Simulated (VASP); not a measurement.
# Rb2CuNCl6: free energy less that at the narrowest width against fermi-Dirac width σ, fitted and tested on a withheld row

System: Rb2CuNCl6, 2 Rb, 1 Cu, 6 Cl and 1 N in the cell. It takes the structure of a Materials Project entry for Cs2CuAsCl6 (space group 225 there), with some of its atoms replaced by other elements, volume scaled by an estimate. From the study “How smearing change a VASP run on Rb2CuNCl6”.

Method: convergence of PBE results with the smearing; plane waves and PAW; invented cell (VASP 6.6.1).

One cell and one 5×5×5 mesh.

Computed values, one withheld:

| Fermi-Dirac width σ (eV) | free energy less that at the narrowest width (meV/atom) |
| --- | --- |
| 0.01 | 0.0 |
| 0.05 | -0.6 |
| 0.1 | -2.4 |
| 0.2 | ? |
| 0.5 | -140.4 |

Q: What free energy less that at the narrowest width should the row at fermi-Dirac width σ = 0.2 eV hold? Fit a suitable law to the other rows.

**Law.** In a metal whose density of states N is smooth at the Fermi level, smearing lowers the free energy by π² N σ²/6; the slope and curvature of N add a term in σ⁴, so the fit is a parabola in s = σ². In symbols, F = c0 + c1 s + c2 s², with free energy less that at the narrowest width in meV/atom.

**Fit.** Least squares on 4 rows gives c0 = 0.0033253, c1 = -227.621 and c2 = -1335.97.

| Fermi-Dirac width σ (eV) | s | computed | fit | computed − fit |
| --- | --- | --- | --- | --- |
| 0.01 | 1.000e-4 | 0.0 | -0.02 | 0.02 |
| 0.05 | 0.0025 | -0.6 | -0.57 | -0.03 |
| 0.1 | 0.01 | -2.4 | -2.41 | 0.01 |
| 0.5 | 0.25 | -140.4 | -140.40 | 0.00 |

The linear term gives N = 0.14 states per eV and atom, an average over the width; on a finite mesh the narrowest widths see single levels, not a smooth N.

**Prediction.** At fermi-Dirac width σ = 0.2 eV, s = 0.04, so the law predicts -11.24 meV/atom. The computed value is -13.5 meV/atom, 2.26 below the prediction. The row lies between fitted rows, so this is an interpolation.

So the prediction fails: the law follows the fitted rows but not this one.

Measured cost of this study's runs, whether or not they are used above (VASP, PBE, Rb2CuNCl6, 10 atoms, cutoff 520 eV), all on 4 MPI ranks of Intel Xeon 6975P-C (Granite Rapids), shared host:

| run | k-mesh | runs | wall time |
| --- | --- | --- | --- |
| cell relaxation | 3×3×3 | 2 | 16 to 48 s each |
| SCF | 5×5×5 | 11 | 3.7 to 5.9 min each |

[Hosts, paths, dates, database ids (printed as entryN), source tags and the programs' standing remarks are cut or masked in the printed files.]

[A measured line is paired with the nearest computed mode of its activity, which favours agreement.]

[In band tables of VASP the shares of atoms and orbitals are scaled to a sum of 1 inside the atoms' spheres.]
